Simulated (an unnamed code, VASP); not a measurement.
**Cross-check of H between VASP and the unnamed code**

One calculation is typed for both programs; each brings its own data sets. How far apart do they land? The two relaxations start from unlike cells of this crystal (the structure described is the unnamed code's start), so only their ends are compared.

Program: the unnamed code. Level of theory: plane waves, with VASP 6.6.1 beside it; PBEsol with D4. Results are calculated unless marked as measured.

### 1. Starting point

The structure is tetragonal, space group I4/mmm (No. 139). The conventional cell has a = 3.383 Å, b = 3.383 Å, c = 4.117 Å, α = 90.00°, β = 90.00°, γ = 90.00°. Nearest to H lie 1 H at 0.74 Å.

### 2. VASP: relaxation of cell and atoms, PBEsol with D4, pair 1

The relaxed volume is the usual yardstick between codes: in a stiff, nearly cubic crystal its relative difference is about their pressure difference at one cell divided by the bulk modulus.

Lines of VASP's logs that name or quote its potential files are left out.

Input file INCAR:

```
SYSTEM = H
PREC = Accurate
ENCUT = 500
EDIFF = 1E-07
NELM = 120
ISMEAR = 0
SIGMA = 0.1
LREAL = .FALSE.
ALGO = Normal
GGA = PS
IVDW = 13
NBANDS = 7
LORBIT = 11
LWAVE = .FALSE.
LCHARG = .FALSE.
ISIF = 3
IBRION = 2
NSW = 80
EDIFFG = -0.005
LASPH = .TRUE.
GGA_COMPAT = .FALSE.
NELMIN = 4
EFERMI = MIDGAP
KPAR = 2
```

Input file POSCAR:

```
H
1.0
   -1.6207619246      1.6207619246      1.9891188008
    1.6207619246     -1.6207619246      1.9891188008
    1.6207619246      1.6207619246     -1.9891188008
H
2
Direct
    0.9044886684      0.9044886684      0.0000000000
    0.0955113316      0.0955113316      0.0000000000
```

Input file KPOINTS:

```
Automatic mesh
0
Gamma
8 8 8
0 0 0
```

Potentials, in the order of the species: H (PBE family, release 64).

The run is started by

```
mpirun -np 2 vasp_std
```

Numbers of over 12 decimals in the logs are rounded to 6 here.

The log of the run:

```text
[banner, memory and clock lines left out]
running    2 mpi-ranks, on    1 nodes
 distrk:  each k-point on    1 cores,    2 groups
 distr:  one band on    1 cores,    1 groups

 POSCAR found type information on POSCAR H
 POSCAR found :  1 types and       2 ions
|                                                                             |
|               ----> ADVICE to this user running VASP <----                  |
|                                                                             |
|     You enforced a specific xc type in the INCAR file but a different       |
|     [... a line on the potential file left out ...]
|     I HOPE YOU KNOW WHAT YOU ARE DOING!                                     |
|                                                                             |

 LDA part: xc-table for (Slater+PW92), standard interpolation
 POSCAR, INCAR and KPOINTS ok, starting setup
 FFT: planning ... GRIDC
 FFT: planning ... GRID_SOFT
 FFT: planning ... GRID
 WAVECAR not read
 entering main loop
       N       E                     dE             d eps       ncg     rms          rms(c)
DAV:   1    -0.670798297546E+01   -0.67080E+01   -0.49117E+02   847   0.184E+02
DAV:   2    -0.698894898626E+01   -0.28097E+00   -0.28097E+00  1078   0.108E+01
DAV:   3    -0.698929772366E+01   -0.34874E-03   -0.34874E-03   924   0.364E-01
DAV:   4    -0.698929812642E+01   -0.40276E-06   -0.40276E-06  1155   0.123E-02
DAV:   5    -0.698929812707E+01   -0.64923E-09   -0.64919E-09   966   0.295E-04    0.412E+00
DAV:   6    -0.666174490560E+01    0.32755E+00   -0.17911E-01   847   0.148E+00    0.225E+00
DAV:   7    -0.651866460583E+01    0.14308E+00   -0.32605E-01   861   0.215E+00    0.228E-01
DAV:   8    -0.652233507557E+01   -0.36705E-02   -0.53911E-03   896   0.308E-01    0.904E-02
DAV:   9    -0.652216407910E+01    0.17100E-03   -0.48638E-04  1029   0.991E-02    0.118E-02
DAV:  10    -0.652217234259E+01   -0.82635E-05   -0.80263E-06   924   0.165E-02    0.258E-03
DAV:  11    -0.652217367437E+01   -0.13318E-05   -0.14905E-06   959   0.589E-03    0.271E-04
DAV:  12    -0.652217375897E+01   -0.84604E-07   -0.28390E-08   994   0.105E-03
   1 F= -.65439008E+01 E0= -.65439008E+01  d E =-.654390E+01
[... from here on, the cycles between the ionic steps are left out ...]
   2 F= -.65439250E+01 E0= -.65439250E+01  d E =-.242556E-04
   3 F= -.65439865E+01 E0= -.65439865E+01  d E =-.857355E-04
   4 F= -.65440627E+01 E0= -.65440627E+01  d E =-.161862E-03
   5 F= -.65440341E+01 E0= -.65440341E+01  d E =-.133328E-03
   6 F= -.65440810E+01 E0= -.65440810E+01  d E =-.180239E-03
   7 F= -.65440837E+01 E0= -.65440837E+01  d E =-.268310E-05
   8 F= -.65440917E+01 E0= -.65440917E+01  d E =-.106837E-04
   9 F= -.65441074E+01 E0= -.65441074E+01  d E =-.263455E-04
  10 F= -.65441377E+01 E0= -.65441377E+01  d E =-.567049E-04
  11 F= -.65441939E+01 E0= -.65441939E+01  d E =-.112909E-03
  12 F= -.65442882E+01 E0= -.65442882E+01  d E =-.207220E-03
  13 F= -.65444041E+01 E0= -.65444041E+01  d E =-.323053E-03
  14 F= -.65443325E+01 E0= -.65443325E+01  d E =-.251431E-03
 curvature:  49.43 expect dE= 0.115E-01 dE for cont linesearch  0.333E-03
 ZBRENT: bracketing found
 ZBRENT: interpolating
 opt :   0.8283  next Energy=    -6.544425 (dE=-0.344E-03)
 bond charge predicted
       N       E                     dE             d eps       ncg     rms          rms(c)
DAV:   1    -0.652182632054E+01   -0.80146E-03   -0.21938E-02   854   0.744E-01    0.118E-01
DAV:   2    -0.652161415239E+01    0.21217E-03   -0.16162E-04   868   0.656E-02    0.651E-02
DAV:   3    -0.652152951899E+01    0.84633E-04   -0.21496E-04   854   0.547E-02    0.434E-03
DAV:   4    -0.652153057022E+01   -0.10512E-05   -0.19300E-06   910   0.806E-03    0.170E-03
DAV:   5    -0.652153099352E+01   -0.42330E-06   -0.23325E-07  1001   0.272E-03    0.359E-04
DAV:   6    -0.652153100553E+01   -0.12009E-07   -0.12335E-08   861   0.562E-04
  15 F= -.65444259E+01 E0= -.65444259E+01  d E =-.344901E-03
 curvature:  -3.06 expect dE=-0.190E-05 dE for cont linesearch -0.137E-08
 trial: gam= 0.00528 g(F)=  0.117E-07 g(S)=  0.610E-06 ort = 0.352E-05 (trialstep = 0.168E+00)
 search vector abs. value=  0.143E-05
 reached required accuracy - stopping structural energy minimisation
```

OUTCAR, selected parts (step 2):

```text
ion  position               nearest neighbor table
   1  0.904  0.904  0.000-   2 0.76
   2  0.096  0.096  0.000-   1 0.76

  LATTYP: Found a body centered tetragonal cell.
 ALAT       =     3.2415238492
 C/A-ratio  =     1.2272738954

 Subroutine GETGRP returns: Found 16 space group operations
 (whereof 16 operations were pure point group operations)

The static configuration has the point symmetry D_4h.

 Found     59 irreducible k-points:

   k-points           NKPTS =     59   k-points in BZ     NKDIM =     59   number of bands    NBANDS=      7

   dimension x,y,z NGX =    24 NGY =   24 NGZ =   24
   dimension x,y,z NGXF=    48 NGYF=   48 NGZF=   48

   ENCUT  =  500.0 eV  36.75 Ry    6.06 a.u.   5.53  5.53  5.53*2*pi/ulx,y,z

   NELECT =       2.0000    total number of electrons

 k-points in reciprocal lattice and weights: Automatic mesh
   0.00000000  0.00000000  0.00000000       0.002
   0.12500000 -0.00000000  0.00000000       0.016
   0.25000000 -0.00000000  0.00000000       0.016
   0.37500000 -0.00000000  0.00000000       0.016
   0.50000000 -0.00000000  0.00000000       0.008
   0.12500000  0.12500000  0.00000000       0.016
   0.25000000  0.12500000  0.00000000       0.031
   0.37500000  0.12500000  0.00000000       0.031
   0.50000000  0.12500000  0.00000000       0.031
[...]
-0.37500000 -0.37500000  0.37500000       0.004
   0.50000000  0.50000000  0.50000000       0.002

 average (electrostatic) potential at core
       1 -39.3126       2 -39.3126

 E-fermi :  -3.2408

 k-point     1 :       0.0000    0.0000    0.0000
  band No.  band energies     occupation
      1     -10.6223      2.00000
      2       7.2287      0.00000
      3      10.2605      0.00000
      4      17.5786      0.00000
      5      17.5786      0.00000
      6      19.5047      0.00000
    ...

 k-point     2 :       0.1250   -0.0000    0.0000
  band No.  band energies     occupation
      1     -10.3764      2.00000
      2       6.0229      0.00000
      3      10.7523      0.00000
      4      15.4659      0.00000
      5      16.3152      0.00000
      6      20.0679      0.00000
    ...

 k-point     3 :       0.2500   -0.0000    0.0000
  band No.  band energies     occupation
      1      -9.7051      2.00000
      2       3.7675      0.00000
      3      11.0815      0.00000
      4      13.1024      0.00000
      5      14.9903      0.00000
      6      18.8652      0.00000
    ...

  DFT-D4 for vdW energy calculation

  Edisp (eV):   -0.02289

  Total      -0.00176    -0.00176     0.00437     0.00000    -0.00000     0.00000
  in kB      -0.14277    -0.14277     0.35359     0.00000    -0.00000     0.00000
  external pressure =        0.02 kB  Pullay stress =        0.00 kB

  energy-cutoff  :      500.00
  volume of cell :       19.78
      direct lattice vectors                 reciprocal lattice vectors
    -1.588022708  1.588022708  1.961119731     0.000000000  0.314856959  0.254956386
     1.588022708 -1.588022708  1.961119731     0.314856959  0.000000000  0.254956386
     1.588022708  1.588022708 -1.961119731     0.314856959  0.314856959  0.000000000

 POSITION                                       TOTAL-FORCE (eV/Angst)
 -----------------------------------------------------------------------------------
      0.00000      0.00000      3.54219         0.000000      0.000000      0.000348
      0.00000      0.00000      0.38005        -0.000000     -0.000000     -0.000348
 -----------------------------------------------------------------------------------
    total drift:                                0.000000      0.000000     -0.000000

  FREE ENERGIE OF THE ION-ELECTRON SYSTEM (eV)
  ---------------------------------------------------
  free  energy   TOTEN  =        -6.5444259281 eV

  energy  without entropy=       -6.5444259281  energy(sigma->0) =       -6.54442593

 reached required accuracy - stopping structural energy minimisation

 total charge
# of ion       s       p       d       tot
------------------------------------------
    1        0.595   0.027   0.000   0.622
    2        0.595   0.027   0.000   0.622
--------------------------------------------------
tot          1.190   0.054   0.000   1.243

[... 3 further parts left out ...]
```

### 3. The unnamed code: relaxation of cell and atoms, PBEsol with D4, pair 1

The unnamed code runs on its default PAW (the set named soft_2) files.

Its own start cell and the same functional, mesh and smearing now go to the unnamed code, which takes its cutoff from its data sets.

Input file input.yaml:

```yaml
crystal:
  lattice:
    - [-1.69153447, 1.69153447, 2.05847399]
    - [1.69153447, -1.69153447, 2.05847399]
    - [1.69153447, 1.69153447, -2.05847399]
  atoms:
    - { symbol: H, position: [0.90986229, 0.90986229, 0.0] }
    - { symbol: H, position: [0.09013771, 0.09013771, 0.0] }
kpoints:
  mp_grid: { grid: [8, 8, 8] }
hamiltonian:
  xc: pbesol
  dispersion: d4
scf:
  occupations: { method: gaussian, width: 0.1 }
output:
  forces: true
  stress: true
  eigenvalues: true
relax:
  adjacent_minimum: "off"
  f_tol: 0.05
  max_steps: 80
  cell: { stress_tol: 0.5 }
```

The run is started by

```
dft run input.yaml --threads 4 --pin off --max-ram 7168MiB --backend cpu --events-out ev --progress --plain --runs-dir out
```

The log of the run:

```text
The last accepted step is kept in <dir> (removed where the run ends without a failure and the disk answers)
Engine: dft, aarch64-unknown-linux-gnu
Pseudopotentials: kind: paw
Pseudopotential: H, paw, valence charge 1, recommended cutoff 420 eV (normal), H.paw
Functional definition: PBEsol
  exchange = pbesol_x
  correlation = pbesol_c
Crystal: 2 atoms, lattice volume = 23.560 Å³
Basis set: ecut = 420 eV, 467 PW (Γ), exchange–correlation on 48×48×48 points (8 copies of the dense FFT grid, shifted against one another)
Bands: 5, of which v1, the nominal top of the filled ones, is band 1 counted from 1 (0 counted from 0)
Symmetry: 16 space group operations
Space group: I4/mmm (ITA 139), of the structure as read, at distance tolerance 2.9e-5 Å
k-points: 59 of 512
Non-local potential: H, projectors of the file, l = 0: 2, l = 1: 1
PAW form: soft (Blöchl's): semilocal exchange-correlation on the pseudo side does not see the compensation charge
PAW one-centre angular grid: H, 110 points (default); XC on 64 Gauss nodes
Initial density: superposition of atomic densities (neutral atoms: chi_scale 0, normalization atom), corrected by the library's trained network
Initial wavefunctions: pseudopotential atomic-orbital guess
Functional: x = pbesol(κ = 0.804, μ = 0.123457), c = pbesol(β = 0.046)
SCF iter   1: F=—  HF=-31.245309 eV  |F-HF|=—  |Δ(HF+E_count)|=         —  Δρ=3.25e-3  dr2=1.64e-3  ethr=1.77e-3  ⟨swp⟩=3.5  Hψ=2589  notcnv=0
preconditioner: auto → none  [insulator: Δε(μ)=8.693 eV  Ē_g=16.618 eV  σ=0.100 eV  W_gap=1.00  n_scr=0 (ndim 8)  ℏωp=10.8 eV  f_vac=0.000  D(μ)=0.00/eV (n_scr^D=0)  ε∞_Penn≈1.4]
SCF iter   2: F=—  HF=-31.245295 eV  |F-HF|=—  |Δ(HF+E_count)|=   1.43e-5  Δρ=1.19e-3  dr2=2.02e-4  ethr=8.21e-5  ⟨swp⟩=1.0  Hψ=767  notcnv=0
SCF iter   3: F=—  HF=-31.245403 eV  |F-HF|=—  |Δ(HF+E_count)|=   1.08e-4  Δρ=9.62e-5  dr2=6.53e-7  ethr=1.01e-5  ⟨swp⟩=2.0  Hψ=354  notcnv=0
SCF iter   4: F=—  HF=-31.245409 eV  |F-HF|=—  |Δ(HF+E_count)|=   6.19e-6  Δρ=1.01e-5  dr2=1.47e-8  ethr=3.27e-8  ⟨swp⟩=2.0  Hψ=354  notcnv=0
iter 5 did not close the SCF: its close was put off for the readings that it lacked (scf_convergence_deferred on its scf_iter line)
SCF iter   5: F=-31.245409 eV  HF=-31.245409 eV  |F-HF|=2.78e-10  |Δ(HF+E_count)|=   1.64e-8  Δρ=3.48e-7  dr2=2.95e-11  ethr=7.37e-10  ⟨swp⟩=2.0  Hψ=354  notcnv=0
SCF iter   6: F=-31.245409 eV  HF=-31.245409 eV  |F-HF|=1.92e-13  |Δ(HF+E_count)|=  3.00e-10  Δρ=7.02e-8  dr2=6.46e-13  ethr=1.48e-12  ⟨swp⟩=1.0  Hψ=767  notcnv=0
SCF 1 converged in 6 iterations: F = -31.245409 eV  dr2 = 6.46e-13
  greatest PAW one-centre occupation: 0.372 electrons in one spin orbital (limit 2), on the H atom at site 1 (counted from 0), in its partial waves of l = 0
relax step   1: F+E_penalty+E_count = -31.24540923 eV  Δ(F+E_penalty+E_count) = +0.000e0 eV  max|allowed force component| = 6.057e-1 eV/Å  Δτ_max = 0.0000 Å  P = +1.026 GPa  Ω = 23.560 Å³  (6 SCF iters, accepted)
[...]
relax step   2: F+E_penalty+E_count = -31.25055949 eV  Δ(F+E_penalty+E_count) = -5.150e-3 eV  max|allowed force component| = 4.840e-2 eV/Å  Δτ_max = 0.0076 Å  P = +0.085 GPa  Ω = 23.570 Å³  energy of the carried Pulay correction = -1.111e-5 eV  (4 SCF iters, dr2 threshold 2.00e-7 eV, accepted)
[...]
relax step   3: F+E_penalty+E_count = -31.25057647 eV  Δ(F+E_penalty+E_count) = -1.697e-5 eV  max|allowed force component| = 4.828e-2 eV/Å  Δτ_max = 0.0000 Å  P = +0.084 GPa  Ω = 23.570 Å³  stress off target by 2.85e-1 GPa  SCF on the basis re-selected at this cell (its energy is not comparable with the rows above)  (3 SCF iters)
basis re-selected at this cell: Δ(F+E_penalty+E_count) = -1.697e-5 eV, ΔP = -0.001 GPa vs the last step (what re-selecting the basis moved, of the pressure what is left beyond the Pulay correction that the steps carried, after the strain that the cell walked since its last selection, with what the two solves' SCF thresholds leave and, on support functions, any second-order correction that the steps lacked; it is no m [...]
SCF converged after 3 iterations
Free energy (F): -31.250576 eV
Harris-Foulkes:  -31.250576 eV  (|F-HF|=6.75e-11)
Internal energy: -31.250576 eV  (E = F + TS)
E sigma→0 (E₀):  -31.250576 eV
Fermi energy:    -3.394182 eV
--- Per-component energies (eV) ---
  E_band       = -17.230986
  E_kinetic    = 26.344975
  E_local      = -43.487946  (includes V_loc(G=0)·N_el)
  E_nonlocal   = 3.264102
  E_hartree    = 9.999133
  E_xc         = -16.997090
  E_vxc        = -22.026426  (∫ρ·V_xc dr)
  E_paw        = -1.046844  (= ΣΔE_a)
  E_vpaw       = -1.321523  (= ΣTr[D̂ρ^β])
  E_aug_tail   = -0.002426  (compensation charges beyond the density's cutoff)
  E_ewald      = -9.305092
  E_disp       = -0.019389  (pairwise vdW)
  E_smearing   = -0.000000  (= −TS)
  E_closure    = 0.000000  (closes the sum)
  Σ components = -31.250576   (vs F -31.250576, Δ=0.00e0)
--- Forces (eV/Å), atoms counted from 1 ---
  atom   1  H     -0.00000000    -0.00000000    -0.04828435
  atom   2  H      0.00000000    -0.00000000     0.04828435
  max |Σ_I F_I| component: 1.63e-19 eV/Å
--- Stress (GPa, compression-positive) ---
       -0.016045      -0.000000      -0.000000
       -0.000000      -0.016045      -0.000000
       -0.000000       0.000000       0.285198
  P = ⅓ Tr σ = 0.0844 GPa (0.844 kbar)
--- Band table (eV; the first three rows and the last of 59) ---
  k-point 0: bands = ["-10.1602", "5.7745", "9.0476", "15.5648", "15.5648"]
  k-point 1: bands = ["-9.9358", "5.2304", "8.3908", "14.2368", "15.4975"]
  k-point 2: bands = ["-9.3397", "4.1160", "7.2162", "11.9787", "12.5179"]
  k-point 58: bands = ["-7.6791", "2.0963", "7.5120", "8.1638", "8.1638"]
--- Relaxed structure (2 steps of the walk, 2 accepted, 1 SCFs on fresh bases) ---
  F+E_penalty+E_count = -31.25057647 eV   max|allowed force component| = 4.828e-2 eV/Å   (the final SCF, on the basis selected at the relaxed cell)
  cell:  # Å, volume = 23.5698 Å³
    - [-1.691082, 1.691082, 2.060469]
    - [1.691082, -1.691082, 2.060469]
    - [1.691082, 1.691082, -2.060469]
  atoms:
    - { symbol: H, position: [0.908008, 0.908008, 0] }
    - { symbol: H, position: [0.091992, 0.091992, 0] }
```

Wall time 3.1 s (4 threads of Arm Neoverse N1, shared host).

### 4. Comparison

Known differences besides the potentials themselves: the cutoff is 420 eV in the unnamed code and 500 eV in VASP; the unnamed code adds a Pulay correction to the stress that steers its cell, VASP none. Total energies have different zeros and are not compared.

Both answers:

```
                                         quantity  unnamed  VASP  difference
                                      volume (Å³)   23.57  19.78    +19.15 %
edge a after relaxation, in the typed setting (Å)   3.157  2.982     +5.88 %
```

### 5. VASP: relaxation of cell and atoms, PBEsol with D4, pair 2

The relaxed volume is the usual yardstick between codes: in a stiff, nearly cubic crystal its relative difference is about their pressure difference at one cell divided by the bulk modulus.

Changes to INCAR since step 2:

```diff
@@ -6,3 +6,3 @@
 ISMEAR = 0
-SIGMA = 0.1
+SIGMA = 0.02
 LREAL = .FALSE.
```

Input file POSCAR:

```
H
1.0
   -1.6113926128      1.6113926128      1.9760065130
    1.6113926128     -1.6113926128      1.9760065130
    1.6113926128      1.6113926128     -1.9760065130
H
2
Direct
    0.9038503564      0.9038503564      0.0000000000
    0.0961496436      0.0961496436      0.0000000000
```

KPOINTS is that of step 2.

The run is started by

```
mpirun -np 2 vasp_std
```

The log of the run:

```text
[banner, memory and clock lines left out]
running    2 mpi-ranks, on    1 nodes
[...]
[... a notice as in an earlier step ...]

 LDA part: xc-table for (Slater+PW92), standard interpolation
 POSCAR, INCAR and KPOINTS ok, starting setup
[...]
entering main loop
       N       E                     dE             d eps       ncg     rms          rms(c)
DAV:   1    -0.671497429634E+01   -0.67150E+01   -0.43672E+02   826   0.177E+02
DAV:   2    -0.698458969346E+01   -0.26962E+00   -0.26962E+00  1092   0.102E+01
DAV:   3    -0.698503316247E+01   -0.44347E-03   -0.44347E-03   910   0.383E-01
DAV:   4    -0.698503366608E+01   -0.50361E-06   -0.50361E-06  1204   0.135E-02
[...]
DAV:  10    -0.652138045526E+01   -0.78004E-05   -0.75217E-06   917   0.159E-02    0.255E-03
DAV:  11    -0.652138164964E+01   -0.11944E-05   -0.13595E-06   987   0.557E-03    0.267E-04
DAV:  12    -0.652138172362E+01   -0.73979E-07   -0.25948E-08   973   0.100E-03
   1 F= -.65434888E+01 E0= -.65434888E+01  d E =-.654349E+01
[... from here on, the cycles between the ionic steps are left out ...]
   2 F= -.65435053E+01 E0= -.65435053E+01  d E =-.165578E-04
   3 F= -.65435441E+01 E0= -.65435441E+01  d E =-.553398E-04
   4 F= -.65435762E+01 E0= -.65435762E+01  d E =-.874325E-04
   5 F= -.65435780E+01 E0= -.65435780E+01  d E =-.182255E-05
   6 F= -.65435834E+01 E0= -.65435834E+01  d E =-.724408E-05
   7 F= -.65435941E+01 E0= -.65435941E+01  d E =-.179384E-04
   8 F= -.65436150E+01 E0= -.65436150E+01  d E =-.388220E-04
   9 F= -.65436539E+01 E0= -.65436539E+01  d E =-.777012E-04
  10 F= -.65437212E+01 E0= -.65437212E+01  d E =-.144962E-03
  11 F= -.65438131E+01 E0= -.65438131E+01  d E =-.236943E-03
  12 F= -.65438228E+01 E0= -.65438228E+01  d E =-.246645E-03
  13 F= -.65438477E+01 E0= -.65438477E+01  d E =-.271544E-03
[...]
reached required accuracy - stopping structural energy minimisation
```

Hardware: 2 MPI ranks of Intel Xeon Platinum 8559C (Emerald Rapids), shared host.

Parts of OUTCAR (step 5):

```text
  Edisp (eV):   -0.02306

  Total      -0.00171    -0.00171     0.00584     0.00000     0.00000     0.00000
  in kB      -0.13974    -0.13974     0.47683     0.00000     0.00000     0.00000
  external pressure =        0.07 kB  Pullay stress =        0.00 kB

 POSITION                                       TOTAL-FORCE (eV/Angst)
 -----------------------------------------------------------------------------------
      0.00000      0.00000      3.53151         0.000000      0.000000     -0.001400
      0.00000      0.00000      0.38003        -0.000000     -0.000000      0.001400
 -----------------------------------------------------------------------------------
    total drift:                               -0.000000      0.000000     -0.000000

  FREE ENERGIE OF THE ION-ELECTRON SYSTEM (eV)
  ---------------------------------------------------
  free  energy   TOTEN  =        -6.5438477441 eV

  energy  without entropy=       -6.5438477441  energy(sigma->0) =       -6.54384774

[... 2 parts as in an earlier step ...]

[... 2 further parts left out ...]
[key lines of the parts left out:]
E-fermi :  -3.2224
```

(Part 1 of 2 ends here.)

[Lines on the potential files, build, host, timing and source positions are cut from VASP's logs without a mark.]

[Logs are printed without paths, hosts, clocks, repeated set-up lines and the standing remarks that a program may print on its own settings, such as how far it seeks lower states.]

[Hosts, paths, dates, database ids (printed as entryN), source tags and the programs' standing remarks are cut or masked in the printed files.]

[VASP runs that did not converge can be left out without a line of their own.]
